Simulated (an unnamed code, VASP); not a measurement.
# SmSb (Fm-3m): VASP beside the unnamed code, part 2 of 2

Aim: how closely do two programs agree when they are given the same cell, functional and k mesh? The cell is taken from a series of runs on this material, whose earlier steps may have relaxed, scaled, displaced or heated it; both programs get it as it stands.

VASP 6.6.1 and the unnamed code.

So far: The starting structure; the unnamed code: relaxation of cell and atoms, PBEsol.

In doubt: a part-filled 4f shell, where there is one, can sit in one of many states (step 2), so energies may not be the lowest and differences between runs may mislead.

### 3. VASP: relaxation of cell and atoms, PBEsol

Level of this step: VASP Kohn-Sham DFT of a periodic cell, PBEsol, VASP PAW PBE potentials, recommended, spin-polarised from a ferromagnetic start (one magnetic atom a cell); plane waves and PAW (Sm, Sb) (VASP).

The same cell, functional, mesh and smearing now go to VASP, with its own data sets.

Lines of VASP's logs that name or quote its potential files are left out.

Input file INCAR:

```
PREC = Accurate ; ENCUT = 600
EDIFF = 1E-7 ; ISMEAR = -1
SIGMA = 0.05 ; LREAL = F
LASPH = T ; NELM = 150
ALGO = Normal ; ISIF = 3
LWAVE = F ; LCHARG = F
ISPIN = 2 ; MAGMOM = 5 0
LORBIT = 11 ; LMAXMIX = 6
GGA = PS ; IBRION = 2
NSW = 80 ; EDIFFG = -0.01
```

Input file POSCAR:

```
SmSb
1.0
    0.0000000000      3.1620340000      3.1620340000
    3.1620340000      0.0000000000      3.1620340000
    3.1620340000      3.1620340000      0.0000000000
Sm Sb
1 1
Direct
    0.5000000000      0.5000000000      0.5000000000
    0.0000000000      0.0000000000      0.0000000000
```

Input file KPOINTS:

```
Automatic mesh
0
Gamma
  11 11 11
```

PAW data sets: Sm and Sb (PBE family, release 64).

On the command line:

```sh
mpirun -np 1 vasp_std > vasp.out
```

Numbers of over 12 decimals in the logs are rounded to 6 here.

Log:

```text
[banner, memory and clock lines left out]
POSCAR found type information on POSCAR SmSb
 POSCAR found :  2 types and       2 ions
|                                                                             |
|                                                                             |
|     You enforced a specific xc type in the INCAR file but a different       |
|     [... a line on the potential file left out ...]
|     I HOPE YOU KNOW WHAT YOU ARE DOING!                                     |
|                                                                             |

 LDA part: xc-table for (Slater+PW92), standard interpolation
 POSCAR, INCAR and KPOINTS ok, starting setup
 FFT: planning ... GRIDC
 FFT: planning ... GRID_SOFT
 FFT: planning ... GRID
 WAVECAR not read
 entering main loop
N       E                     dE             d eps       ncg     rms          rms(c)
DAV:   1     0.146041211412E+03    0.14604E+03   -0.82967E+03  4320   0.480E+03
DAV:   2     0.145613897205E+02   -0.13148E+03   -0.12025E+03  5207   0.310E+02
DAV:   3    -0.115917684945E+02   -0.26153E+02   -0.25533E+02  5688   0.154E+02
DAV:   4    -0.142925517362E+02   -0.27008E+01   -0.26414E+01  7551   0.395E+01
DAV:   5    -0.144734806844E+02   -0.18093E+00   -0.18007E+00  5755   0.109E+01    0.321E+01
DAV:   6    -0.222027785635E+02   -0.77293E+01   -0.20331E+01  5523   0.121E+02    0.775E+01
DAV:   7    -0.186266284461E+02    0.35762E+01   -0.19707E+00  5513   0.448E+01    0.388E+01
DAV:   8    -0.169410358569E+02    0.16856E+01   -0.23327E+01  5442   0.974E+01    0.235E+01
DAV:   9    -0.167406206825E+02    0.20042E+00   -0.16109E+00  6975   0.134E+01    0.150E+01
DAV:  10    -0.162684757974E+02    0.47214E+00   -0.93095E-01  6485   0.181E+01    0.134E+01
DAV:  11    -0.161276539691E+02    0.14082E+00   -0.44799E-01  7246   0.140E+01    0.968E+00
DAV:  12    -0.161436324505E+02   -0.15978E-01   -0.90088E-02  7453   0.443E+00    0.841E+00
DAV:  13    -0.161362210364E+02    0.74114E-02   -0.64802E-02  6510   0.612E+00    0.895E+00
DAV:  14    -0.161359358515E+02    0.28518E-03   -0.37944E-03  7527   0.858E-01    0.870E+00
[...]
DAV:  23    -0.161423744689E+02   -0.28748E-04   -0.20365E-04  7048   0.109E-01    0.147E-01
DAV:  24    -0.161423767125E+02   -0.22436E-05   -0.19302E-05  7054   0.564E-02    0.145E-01
DAV:  25    -0.161423755412E+02    0.11713E-05   -0.23750E-05  6342   0.139E-01    0.648E-02
DAV:  26    -0.161423738899E+02    0.16514E-05   -0.13123E-05  6446   0.105E-01    0.450E-02
DAV:  27    -0.161423754320E+02   -0.15422E-05   -0.22019E-06  6630   0.423E-02    0.300E-02
DAV:  28    -0.161423755606E+02   -0.12850E-06   -0.80163E-07  5873   0.136E-02    0.193E-02
DAV:  29    -0.161423750682E+02    0.49238E-06   -0.41758E-07  5919   0.101E-02    0.146E-02
DAV:  30    -0.161423750073E+02    0.60912E-07   -0.59209E-08  2759   0.586E-03
   1 F= -.16142375E+02 E0= -.16093230E+02  d E =-.161424E+02  mag=     5.3735
       N       E                     dE             d eps       ncg     rms          rms(c)
DAV:   1    -0.162618115496E+02   -0.11944E+00   -0.45384E-01  5568   0.124E+01    0.524E+00
DAV:   2    -0.180170914923E+02   -0.17553E+01   -0.36489E+00  5072   0.561E+01    0.255E+01
DAV:   3    -0.161242716864E+02    0.18928E+01   -0.47173E+00  5010   0.495E+01    0.247E+00
DAV:   4    -0.161420545147E+02   -0.17783E-01   -0.11793E-01  6565   0.338E+00    0.149E+00
DAV:   5    -0.161436171676E+02   -0.15627E-02   -0.62103E-03  7357   0.569E-01    0.839E-01
DAV:   6    -0.161428651998E+02    0.75197E-03   -0.13055E-03  6561   0.666E-01    0.465E-01
DAV:   7    -0.161427807162E+02    0.84484E-04   -0.20741E-04  7319   0.148E-01    0.346E-01
DAV:   8    -0.161426704553E+02    0.11026E-03   -0.52725E-04  6994   0.362E-01    0.165E-01
DAV:   9    -0.161427607205E+02   -0.90265E-04   -0.36406E-04  7108   0.198E-01    0.123E-01
DAV:  10    -0.161427862629E+02   -0.25542E-04   -0.30495E-05  6831   0.654E-02    0.131E-01
DAV:  11    -0.161427785556E+02    0.77073E-05   -0.23833E-06  6838   0.295E-02    0.135E-01
DAV:  12    -0.161427535851E+02    0.24971E-04   -0.14884E-05  5521   0.743E-02    0.108E-01
DAV:  13    -0.161427396070E+02    0.13978E-04   -0.17538E-04  6126   0.259E-01    0.726E-02
DAV:  14    -0.161427415362E+02   -0.19291E-05   -0.25932E-05  6552   0.111E-01    0.366E-02
DAV:  15    -0.161427403853E+02    0.11509E-05   -0.47525E-06  6615   0.639E-02    0.166E-02
DAV:  16    -0.161427401220E+02    0.26326E-06   -0.12758E-06  7317   0.167E-02    0.935E-03
DAV:  17    -0.161427400929E+02    0.29172E-07   -0.11902E-07  3492   0.475E-03
   2 F= -.16142740E+02 E0= -.16093877E+02  d E =-.365086E-03  mag=     5.3726
       N       E                     dE             d eps       ncg     rms          rms(c)
DAV:   1    -0.161533172769E+02   -0.10577E-01   -0.28327E-02  5509   0.333E+00    0.199E+00
DAV:   2    -0.163532232337E+02   -0.19991E+00   -0.86133E-01  5717   0.230E+01    0.729E+00
DAV:   3    -0.161447007890E+02    0.20852E+00   -0.36805E-01  5286   0.150E+01    0.952E-01
DAV:   4    -0.161425419631E+02    0.21588E-02   -0.11621E-02  6924   0.216E+00    0.150E-01
DAV:   5    -0.161426600148E+02   -0.11805E-03   -0.12312E-03  6515   0.241E-01    0.132E-01
DAV:   6    -0.161427447306E+02   -0.84716E-04   -0.45716E-04  6955   0.322E-01    0.158E-01
DAV:   7    -0.161428487391E+02   -0.10401E-03   -0.15600E-04  6661   0.183E-01    0.152E-01
DAV:   8    -0.161428535381E+02   -0.47990E-05   -0.16020E-05  7224   0.712E-02    0.149E-01
DAV:   9    -0.161428394628E+02    0.14075E-04   -0.39511E-06  6899   0.304E-02    0.144E-01
DAV:  10    -0.161427962936E+02    0.43169E-04   -0.82655E-05  5801   0.181E-01    0.937E-02
DAV:  11    -0.161428087061E+02   -0.12412E-04   -0.10039E-04  6233   0.207E-01    0.812E-02
DAV:  12    -0.161428032342E+02    0.54719E-05   -0.21908E-05  7390   0.572E-02    0.638E-02
DAV:  13    -0.161427924007E+02    0.10833E-04   -0.20900E-05  6334   0.107E-01    0.314E-02
DAV:  14    -0.161427909621E+02    0.14386E-05   -0.30573E-06  7152   0.293E-02    0.194E-02
DAV:  15    -0.161427910788E+02   -0.11670E-06   -0.52053E-07  5639   0.838E-03    0.115E-02
DAV:  16    -0.161427913576E+02   -0.27874E-06   -0.10486E-07  3361   0.112E-02    0.616E-03
DAV:  17    -0.161427912566E+02    0.10093E-06   -0.32947E-08  2598   0.719E-03    0.294E-03
DAV:  18    -0.161427912475E+02    0.91063E-08   -0.31828E-08  2500   0.401E-03
   3 F= -.16142791E+02 E0= -.16093853E+02  d E =-.416240E-03  mag=     5.3729
[... lines that VASP prints between these steps are left out, but for these:]
 reached required accuracy - stopping structural energy minimisation
```

Parts of OUTCAR (step 3):

```text
 ion  position               nearest neighbor table
   1  0.500  0.500  0.500-   2 3.16   2 3.16   2 3.16   2 3.16   2 3.16   2 3.16
   2  0.000  0.000  0.000-   1 3.16   1 3.16   1 3.16   1 3.16   1 3.16   1 3.16

The overall configuration has the point symmetry O_h .

----------------------------------------------------------------------------------------

  volume of cell :      63.2309

  direct lattice vectors                    reciprocal lattice vectors
     0.000000000  3.162034000  3.162034000    -0.158126067  0.158126067  0.158126067
     3.162034000  0.000000000  3.162034000     0.158126067 -0.158126067  0.158126067
     3.162034000  3.162034000  0.000000000     0.158126067  0.158126067 -0.158126067

 Following reciprocal coordinates:
            Coordinates               Weight
  0.000000  0.000000  0.000000      1.000000
  0.090909  0.000000  0.000000      8.000000
  0.181818  0.000000  0.000000      8.000000
  0.272727  0.000000  0.000000      8.000000
  0.363636  0.000000  0.000000      8.000000
  0.454545  0.000000  0.000000      8.000000
  0.090909  0.090909  0.000000      6.000000
  0.181818  0.090909  0.000000     24.000000
  0.272727  0.090909  0.000000     24.000000
  0.363636  0.090909  0.000000     24.000000
  0.454545  0.090909  0.000000     24.000000
 -0.454545  0.090909  0.000000     24.000000
 -0.363636  0.090909  0.000000     24.000000
 -0.272727  0.090909  0.000000     24.000000
 -0.181818  0.090909  0.000000     24.000000
 -0.090909  0.090909  0.000000     12.000000
[...]
3     -13.3250      1.00000
      4     -13.2995      1.00000
      5      -4.1496      1.00000
      6       1.8700      1.00000
      7       3.2898      1.00000
      8       3.4482      0.99997
      9       6.6429      0.00000
     10       7.1113      0.00000
     11       7.3984      0.00000
     12       7.4386      0.00000
     13       7.5601      0.00000
     14       7.5647      0.00000
     15       7.8169      0.00000
     16       7.9951      0.00000
     17       8.1016      0.00000

 k-point    15 :      -0.1818    0.0909    0.0000
  band No.  band energies     occupation
      1     -33.1435      1.00000
      2     -13.4069      1.00000
      3     -13.3203      1.00000
      4     -13.2962      1.00000
      5      -4.5224      1.00000
      6       2.7302      1.00000
      7       3.6807      0.99661
      8       3.9105      0.74787
      9       6.5439      0.00000
     10       6.7488      0.00000
     11       7.1812      0.00000
     12       7.3853      0.00000
     13       7.4855      0.00000
     14       7.5401      0.00000
     15       7.8161      0.00000
     16       7.8858      0.00000
     17       7.9646      0.00000

 k-point    16 :      -0.0909    0.0909    0.0000
  band No.  band energies     occupation
      1     -33.1458      1.00000
      2     -13.3488      1.00000
      3     -13.3108      1.00000
      4     -13.2961      1.00000
      5      -4.8148      1.00000
      6       3.6349      0.99864
      7       4.1688      0.01663
      8       4.3920      0.00019
      9       6.4652      0.00000
     10       6.5004      0.00000
     11       6.8397      0.00000
     12       7.3010      0.00000
     13       7.3626      0.00000
     14       7.4897      0.00000
     15       7.8174      0.00000
     16       7.8424      0.00000
     17       7.8642      0.00000

 k-point    17 :       0.1818    0.1818    0.0000
  band No.  band energies     occupation
      1     -33.1439      1.00000
      2     -13.3663      1.00000
      3     -13.3208      1.00000
      4     -13.3208      1.00000
      5      -4.6356      1.00000
      6       2.8015      1.00000
      7       4.3261      0.00073
      8       4.3261      0.00073
      9       5.5853      0.00000
     10       7.2267      0.00000
     11       7.2267      0.00000
     12       7.3370      0.00000
     13       7.3796      0.00000
     14       7.4613      0.00000
     15       7.8570      0.00000
     16       7.8570      0.00000
     17       7.8691      0.00000

 [... further k-points ...]

------------------------ aborting loop because EDIFF is reached ----------------------------------------

  FORCE on cell =-STRESS in cart. coord.  units (eV):
  Direction    XX          YY          ZZ          XY          YZ          ZX
  --------------------------------------------------------------------------------------
  augment     2.95734     2.95734     2.95734     0.00000     0.00000     0.00000
  -------------------------------------------------------------------------------------
  Total        0.0001297      0.0001297      0.0001297      0.0000000      0.0000000     -0.0000000
  in kB        0.0033086      0.0033086      0.0033086      0.0000000      0.0000000     -0.0000000
  external PRESSURE =       0.0033086 kB  Pullay stress =       0.0000000 kB

 VOLUME and BASIS-vectors are now :
 -----------------------------------------------------------------------------
  energy-cutoff  :      600.00
  volume of cell :       62.80
      direct lattice vectors                 reciprocal lattice vectors
    -0.000000000  3.154907642  3.154907642    -0.158483245  0.158483245  0.158483245
     3.154907642 -0.000000000  3.154907642     0.158483245 -0.158483245  0.158483245
     3.154907642  3.154907642  0.000000000     0.158483245  0.158483245 -0.158483245

 POSITION                                       TOTAL-FORCE (eV/Angst)
 -----------------------------------------------------------------------------------
      3.15491      3.15491      3.15491         0.000000      0.000000      0.000000
      0.00000     -0.00000      0.00000        -0.000000     -0.000000     -0.000000
 -----------------------------------------------------------------------------------
    total drift:                                0.000000      0.000000      0.000000

  FREE ENERGIE OF THE ION-ELECTRON SYSTEM (eV)
  ---------------------------------------------------
  free  energy   TOTEN  =       -16.1427912475 eV

  energy  without entropy=      -16.0449148324  energy(sigma->0) =      -16.09385304

 reached required accuracy - stopping structural energy minimisation

 total charge
# of ion       s       p       d       f       tot
--------------------------------------------------
    1        2.026   5.632   0.454   5.398  13.509
    2        1.138   1.394   0.011   0.000   2.543
--------------------------------------------------
tot          3.163   7.026   0.465   5.398  16.052

 magnetization (x)
# of ion       s       p       d       f       tot
--------------------------------------------------
    1       -0.015  -0.086   0.045   5.351   5.295
    2       -0.009  -0.078   0.002   0.000  -0.084
--------------------------------------------------
tot         -0.024  -0.164   0.047   5.351   5.210

[... 7 further parts left out ...]
```

CONTCAR:

```
SmSb
   1.00000000000000
    -0.0000000000000000    3.1549076423726197    3.1549076423726197
     3.1549076423726197   -0.0000000000000000    3.1549076423726197
     3.1549076423726197    3.1549076423726197    0.0000000000000000
  Sm              Sb
     1     1
Direct
     0.5000000000000000    0.5000000000000000    0.5000000000000000
     0.0000000000000000    0.0000000000000000    0.0000000000000000
```

The cell holds one magnetic atom, so no antiferromagnetic order fits into it. Without U or exact exchange, f electrons of an open shell come out too delocalised. The PAW data sets were made with PBE, which is usual practice but a small mismatch for other functionals.

### 4. Comparison

Known differences besides the potentials themselves: the data sets hold 31 valence electrons in the unnamed code (on its default PAW (the set named soft_2) files) and 21 in VASP; the cutoff is 420 eV in the unnamed code and 600 eV in VASP; the unnamed code makes its cores anew for this functional, VASP keeps those of its PBE data sets; the unnamed code adds a Pulay correction to the stress that steers its cell, VASP none; site moments are counted in spheres of each program's own size. Total energies have different zeros and are not compared.

The two programs side by side:

```csv
quantity,unnamed code,VASP,difference
volume (Å³),62.82,62.80,+0.03 %
"edge a after relaxation, in the typed setting (Å)",4.462,4.462,+0.01 %
total moment (μB),5.37,5.37,0.00
moment on Sm1 (μB),5.44,5.29,+0.15
moment on Sb2 (μB),-0.11,-0.08,-0.02
```

### 5. Summary of results

- difference in volume (relaxation of cell and atoms, PBEsol): 0.029 %

What this shows: The difference in volume is 0.029 % (relaxation of cell and atoms, PBEsol), within the 1.2 % picked in this series as the mark of a large difference, as far as the stopping tolerances let one tell. The data sets hold unlike numbers of valence electrons (31 in the unnamed code and 21 in VASP), so part of the differences may come from the potentials. How closely two codes agree says nothing of how well the functional describes the real material.

[Lines on the potential files, build, host, timing and source positions are cut from VASP's logs without a mark.]

[Logs are printed without paths, hosts, clocks, repeated set-up lines and the standing remarks that a program may print on its own settings, such as how far it seeks lower states.]

[Hosts, paths, dates, database ids (printed as entryN), source tags and the programs' standing remarks are cut or masked in the printed files.]

[VASP runs that did not converge can be left out without a line of their own.]
